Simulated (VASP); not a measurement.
# ZrZn (Pm-3m) in VASP: notebook, part 2 of 2

VASP 6.6.1.

## (3) Single point, r2SCAN

This run uses another cell than the first one, of 17.25 Å³/atom, 0.929 times its volume.

Input file POSCAR:

```
ZrZn
1.0
    3.2555472353      0.0000000000      0.0000000000
    0.0000000000      3.2555472353      0.0000000000
    0.0000000000      0.0000000000      3.2555472353
Zr Zn
1 1
Direct
    0.5000000000      0.5000000000      0.5000000000
    0.0000000000      0.0000000000      0.0000000000
```

Input file INCAR.step1:

```
PREC = Accurate ; ENCUT = 520
ISMEAR = 0 ; SIGMA = 0.1
LREAL = F ; LASPH = T
NELM = 100 ; NBANDS = 19
GGA = PE ; ALGO = Normal
EDIFF = 1E-4 ; LWAVE = T
LCHARG = F
```

Input file INCAR.step2:

```
PREC = Accurate ; ENCUT = 520
EDIFF = 1E-6 ; ISMEAR = 0
SIGMA = 0.1 ; LREAL = F
LASPH = T ; NELM = 100
ALGO = Normal ; ISIF = 2
LWAVE = F ; LCHARG = F
METAGGA = R2SCAN ; LMIXTAU = T
NBANDS = 19 ; ISTART = 1
```

Input file KPOINTS:

```
Automatic mesh
0
Gamma
  12 12 12
```

Potentials or basis: VASP PAW PBE potentials, release 64 (Zr_sv, Zn).

Started as:

```console
> cat potpaw_PBE.64/Zr_sv/POTCAR potpaw_PBE.64/Zn/POTCAR > POTCAR
> cp INCAR.step1 INCAR
> mpirun -np 1 vasp_std > vasp.out
> cp INCAR.step2 INCAR
> mpirun -np 1 vasp_std > vasp.out
```

OUTCAR:

```text
PREC = Accurate
   ENCUT = 520
   EDIFF = 1E-6
   ISMEAR = 0
   LREAL = F
   LASPH = T
   NELM = 100
   ISIF = 2
   METAGGA = R2SCAN
   ISTART = 1

 ion  position               nearest neighbor table
   1  0.500  0.500  0.500-   2 2.82   2 2.82   2 2.82   2 2.82   2 2.82   2 2.82   2 2.82   2 2.82

   2  0.000  0.000  0.000-   1 2.82   1 2.82   1 2.82   1 2.82   1 2.82   1 2.82   1 2.82   1 2.82

  LATTYP: Found a simple cubic cell.
 ALAT       =     3.2555472353

  Lattice vectors:

 A1 = (   3.2555472353,   0.0000000000,   0.0000000000)
 A2 = (   0.0000000000,   3.2555472353,   0.0000000000)
 A3 = (   0.0000000000,   0.0000000000,   3.2555472353)

Analysis of symmetry for initial positions (statically):
=====================================================================
 Subroutine PRICEL returns:
 Original cell was already a primitive cell.

 Routine SETGRP: Setting up the symmetry group for a
 simple cubic supercell.

 Subroutine GETGRP returns: Found 48 space group operations
 (whereof 48 operations were pure point group operations)
 out of a pool of 48 trial point group operations.

The static configuration has the point symmetry O_h .

Analysis of symmetry for dynamics (positions and initial velocities):
=====================================================================
 Subroutine PRICEL returns:
 Original cell was already a primitive cell.

 Routine SETGRP: Setting up the symmetry group for a
 simple cubic supercell.

 Subroutine GETGRP returns: Found 48 space group operations
 (whereof 48 operations were pure point group operations)
 out of a pool of 48 trial point group operations.

The dynamic configuration has the point symmetry O_h .

 Subroutine INISYM returns: Found 48 space group operations
 (whereof 48 operations are pure point group operations),
 and found     1 'primitive' translations

----------------------------------------------------------------------------------------

                                     Primitive cell

  volume of cell :      34.5042

  direct lattice vectors                    reciprocal lattice vectors
     3.255547235  0.000000000  0.000000000     0.307168021  0.000000000  0.000000000
     0.000000000  3.255547235  0.000000000     0.000000000  0.307168021  0.000000000
     0.000000000  0.000000000  3.255547235     0.000000000  0.000000000  0.307168021

  length of vectors
     3.255547235  3.255547235  3.255547235     0.307168021  0.307168021  0.307168021

  position of ions in fractional coordinates (direct lattice)
     0.500000000  0.500000000  0.500000000
     0.000000000  0.000000000  0.000000000

  ion indices of the primitive-cell ions
   primitive index   ion index
                 1           1
                 2           2

----------------------------------------------------------------------------------------

 KPOINTS: Automatic mesh

Automatic generation of k-mesh.
 Grid dimensions read from file:
 generate k-points for:   12   12   12

 Generating k-lattice:

  Cartesian coordinates                     Fractional coordinates (reciprocal lattice)
     0.025597335  0.000000000  0.000000000     0.083333333  0.000000000  0.000000000
     0.000000000  0.025597335  0.000000000     0.000000000  0.083333333  0.000000000
     0.000000000  0.000000000  0.025597335     0.000000000  0.000000000  0.083333333

  Length of vectors
     0.025597335  0.025597335  0.025597335

  Shift w.r.t. Gamma in fractional coordinates (k-lattice)
     0.000000000  0.000000000  0.000000000

 Subroutine IBZKPT returns following result:
 ===========================================

 Found     84 irreducible k-points:

 Following reciprocal coordinates:
            Coordinates               Weight
  0.000000  0.000000  0.000000      1.000000
  0.083333  0.000000  0.000000      6.000000
  0.166667  0.000000  0.000000      6.000000
  0.250000  0.000000  0.000000      6.000000
  0.333333  0.000000  0.000000      6.000000
  0.416667  0.000000  0.000000      6.000000
[... 16 lines left out ...]
  0.333333  0.333333  0.000000     12.000000
  0.416667  0.333333  0.000000     24.000000
 [... further k-points ...]
   k-points           NKPTS =     84   k-points in BZ     NKDIM =     84   number of bands    NBANDS=     19
   number of dos      NEDOS =    301   number of ions     NIONS =      2
   total plane-waves  NPLWV =  13824
   dimension x,y,z NGX =    24 NGY =   24 NGZ =   24
   dimension x,y,z NGXF=    48 NGYF=   48 NGZF=   48
   ions per type =               1   1
   NGX,Y,Z   is equivalent  to a cutoff of  12.26, 12.26, 12.26 a.u.
   NGXF,Y,Z  is equivalent  to a cutoff of  24.51, 24.51, 24.51 a.u.
 SYSTEM =  unknown system
   PREC   = accura    normal or accurate (medium, high low for compatibility)
   ISTART =      1    job   : 0-new  1-cont  2-samecut
   ICHARG =      0    charge: 1-file 2-atom 10-const
   ISPIN  =      1    spin polarized calculation?
   LNONCOLLINEAR =      F non collinear calculations
   LSORBIT =      F    spin-orbit coupling
   LASPH  =      T    aspherical Exc in radial PAW
   ENCUT  =  520.0 eV  38.22 Ry    6.18 a.u.   6.05  6.05  6.05*2*pi/ulx,y,z
   NELM   =    100;   NELMIN=  2; NELMDL=  0     # of ELM steps
   EDIFF  = 0.1E-05   stopping-criterion for ELM
   LREAL  =      F    real-space projection
   EDIFFG = 0.1E-04   stopping-criterion for IOM
   NSW    =      0    number of steps for IOM
   IBRION =     -1    ionic relax: 0-MD 1-quasi-New 2-CG
   NFREE  =      0    steps in history (QN), initial steepest desc. (CG)
   ISIF   =      2    stress and relaxation
   ISYM   =      2    0-nonsym 1-usesym 2-fastsym
   POTIM  = 0.5000    time-step for ionic-motion
   TEBEG  =    0.0;   TEEND  =   0.0 temperature during run
   PSTRESS=    0.0 pullay stress
   NELECT =      24.0000    total number of electrons
   NUPDOWN=      -1.0000    fix difference up-down
   EMIN   =  10.00;   EMAX   =-10.00  energy-range for DOS
   EFERMI =   0.00;   METHOD = LEGACY
   ISMEAR =     0;   SIGMA  =   0.10  broadening in eV -4-tet -1-fermi 0-gaus
   EFERMI_NEDOS =   21; number of points for ismear=-14 and -15
   IALGO  =     38    algorithm
   IMIX   =      4    mixing-type and parameters
     AMIX     =   0.40;   BMIX     =  1.00
     AMIX_MAG =   1.60;   BMIX_MAG =  1.00
  volume/ion in A,a.u.               =      17.25       116.42
  Fermi-wavevector in a.u.,A,eV,Ry     =   1.450512  2.741070 28.626444  2.103984
  Thomas-Fermi vector in A             =   2.568115
   LORBIT       =      0    0 simple, 1 ext, 2 COOP (PROOUT), +10 PAW based schemes
   METAGGA = R2SCAN    functional components
   LHFCALC =     F    Hartree Fock is set to
   AEXX    =    0.0000 exact exchange contribution
   IVDW    =     0    specifies the selected vdW correction
   LEPSILON=     F    determine dielectric tensor
   LRPA    =     F    only Hartree local field effects (RPA)
 non-spin polarized calculation
 Gauss-broadening in eV      SIGMA  =   0.10
  energy-cutoff  :      520.00
  volume of cell :       34.50
 maximum number of plane-waves:       952
   NGX = 13   NGY = 13   NGZ = 13

 number of electron      24.0000003 magnetization

 Free energy of the ion-electron system (eV)
  ---------------------------------------------------
  ext. energy  EPLUGINS =         0.00000000
  ---------------------------------------------------
  free energy    TOTEN  =       -32.25446465 eV

  energy without entropy =      -32.25374407  energy(sigma->0) =      -32.25410436

 E-fermi :   7.4993     XC(G=0): -12.8608

 val. band max:        7.3929645392   @ k =   0.5000   0.3333   0.0000
 cond. band min:       7.5553905348   @ k =   0.5000   0.2500   0.0000
 fundamental gap:      0.1624259956
 Fermi energy:         7.4992887016

 k-point     1 :       0.0000    0.0000    0.0000
  band No.  band energies     occupation
      1     -42.9746      2.00000
      2     -20.1107      2.00000
      3     -20.1107      2.00000
      4     -20.1107      2.00000
      5      -1.1649      2.00000
      6      -0.3784      2.00000
[... 11 lines left out ...]
     18      13.5727      0.00000
     19      20.8370      0.00000
[... 485 lines left out ...]
 k-point    24 :       0.4167    0.3333    0.0000
  band No.  band energies     occupation
      1     -42.8996      2.00000
      2     -20.5429      2.00000
      3     -20.4398      2.00000
      4     -20.0327      2.00000
      5      -0.2706      2.00000
      6      -0.2382      2.00000
[... 11 lines left out ...]
     18      17.0178      0.00000
     19      18.0850      0.00000

 [... further k-points ...]

------------------------ aborting loop because EDIFF is reached ----------------------------------------

  FORCE on cell =-STRESS in cart. coord.  units (eV):
  Direction    XX          YY          ZZ          XY          YZ          ZX
  --------------------------------------------------------------------------------------
  -------------------------------------------------------------------------------------
  Total        1.7871582      1.7871582      1.7871582     -0.0000000      0.0000000     -0.0000000
  in kB       82.9853763     82.9853763     82.9853763     -0.0000000      0.0000000     -0.0000000
  external PRESSURE =      82.9853763 kB  Pullay stress =       0.0000000 kB

 VOLUME and BASIS-vectors are now :
 -----------------------------------------------------------------------------
  energy-cutoff  :      520.00
  volume of cell :       34.50
      direct lattice vectors                 reciprocal lattice vectors
     3.255547235  0.000000000  0.000000000     0.307168021  0.000000000  0.000000000
     0.000000000  3.255547235  0.000000000     0.000000000  0.307168021  0.000000000
     0.000000000  0.000000000  3.255547235     0.000000000  0.000000000  0.307168021

 POSITION                                       TOTAL-FORCE (eV/Angst)
 -----------------------------------------------------------------------------------
      1.62777      1.62777      1.62777         0.000000      0.000000      0.000000
      0.00000      0.00000      0.00000         0.000000      0.000000      0.000000
 -----------------------------------------------------------------------------------
    total drift:                                0.000000      0.000000     -0.000000

  FREE ENERGIE OF THE ION-ELECTRON SYSTEM (eV)
  ---------------------------------------------------
  free  energy   TOTEN  =       -32.2544646500 eV

  energy  without entropy=      -32.2537440675  energy(sigma->0) =      -32.25410436
```

Wall time 42 s (1 thread of Intel Xeon 6975P-C (Granite Rapids), shared host); peak memory 0.18 GiB.

What came out:

```
Free energy            : -32.2545 eV
Pressure               : 8.3 GPa
Band gap on the k mesh : none (metal or under the smearing width)
```

Caveat: the PAW data sets were made with another functional, which shifts forces and pressure a little.

## (4) Single point, r2SCAN

This run uses another cell than the first one, of 17.80 Å³/atom, 0.959 times its volume.

Input file POSCAR:

```
ZrZn
1.0
    3.2898186720      0.0000000000      0.0000000000
    0.0000000000      3.2898186720      0.0000000000
    0.0000000000      0.0000000000      3.2898186720
Zr Zn
1 1
Direct
    0.5000000000      0.5000000000      0.5000000000
    0.0000000000      0.0000000000      0.0000000000
```

Input file INCAR.step1:

```
SYSTEM = ZrZn
ALGO = Normal ; EDIFF = 1E-4
ENCUT = 520 ; GGA = PE
ISMEAR = 0 ; LASPH = .TRUE.
LCHARG = .FALSE. ; LREAL = .FALSE.
LWAVE = .TRUE. ; NBANDS = 19
NELM = 60 ; PREC = Accurate
SIGMA = 0.1
```

Input file INCAR.step2:

```
SYSTEM = ZrZn
ALGO = Normal ; EDIFF = 1E-7
ENCUT = 520 ; ISIF = 2
ISMEAR = 0 ; ISTART = 1
LASPH = .TRUE. ; LCHARG = .FALSE.
LMIXTAU = .TRUE. ; LREAL = .FALSE.
LWAVE = .FALSE. ; METAGGA = R2SCAN
NBANDS = 19 ; NELM = 60
PREC = Accurate ; SIGMA = 0.1
```

Input file KPOINTS:

```
k-points
0
G
  12 12 12
  0 0 0
```

Started as:

```console
> cat potpaw_PBE.64/Zr_sv/POTCAR potpaw_PBE.64/Zn/POTCAR > POTCAR
> cp INCAR.step1 INCAR
> mpirun -np 1 vasp_std > vasp.out
> cp INCAR.step2 INCAR
> mpirun -np 1 vasp_std > vasp.out
```

It took 41 s on 1 thread of Intel Xeon 6975P-C (Granite Rapids), shared host; peak memory 0.18 GiB.

Results (log left out):

```
Free energy            : -32.2958 eV
Pressure               : 3.9 GPa
Band gap on the k mesh : none (metal or under the smearing width)
```

Levels at points of the mesh, in eV from the Fermi level:
| k point | band 10 | band 11 | band 12 | band 13 | band 14 | band 15 |
| --- | --- | --- | --- | --- | --- | --- |
| (0.00, 0.00, 0.00) | -7.34 | -1.04 | -1.04 | 3.92 | 3.92 | 3.92 |
| (0.50, 0.00, 0.00) | -4.55 | -4.45 | -0.71 | 0.87 | 0.87 | 3.99 |
| (0.50, 0.50, 0.00) | -4.65 | -0.44 | -0.44 | -0.44 | 2.36 | 2.36 |
| (0.50, 0.50, 0.50) | -3.00 | -3.00 | -3.00 | 0.65 | 5.38 | 5.38 |

Caveat: the PAW data sets were made with another functional, which shifts forces and pressure a little.

## (5) Summary

```tsv
cell	k mesh	gap on the mesh (eV)	pressure (GPa)
Pm-3m, 18.56 Å³/atom	6 × 6 × 6	none	-1.3
Pm-3m, 17.25 Å³/atom	12 × 12 × 12	none	8.3
Pm-3m, 17.8 Å³/atom	12 × 12 × 12	none	3.9
```

Alike in all rows: task single point; level r2SCAN; potentials or basis VASP PAW PBE potentials, release 64 (Zr_sv, Zn); no spin polarisation; cutoff (eV) 520; smearing gaussian 0.1 eV.

Every run on the cell as given and a fine mesh finds a metal.

Caveats: the PAW data sets were made with another functional, which shifts forces and pressure a little.

Absolute energies hang on the potentials; compare differences alone.
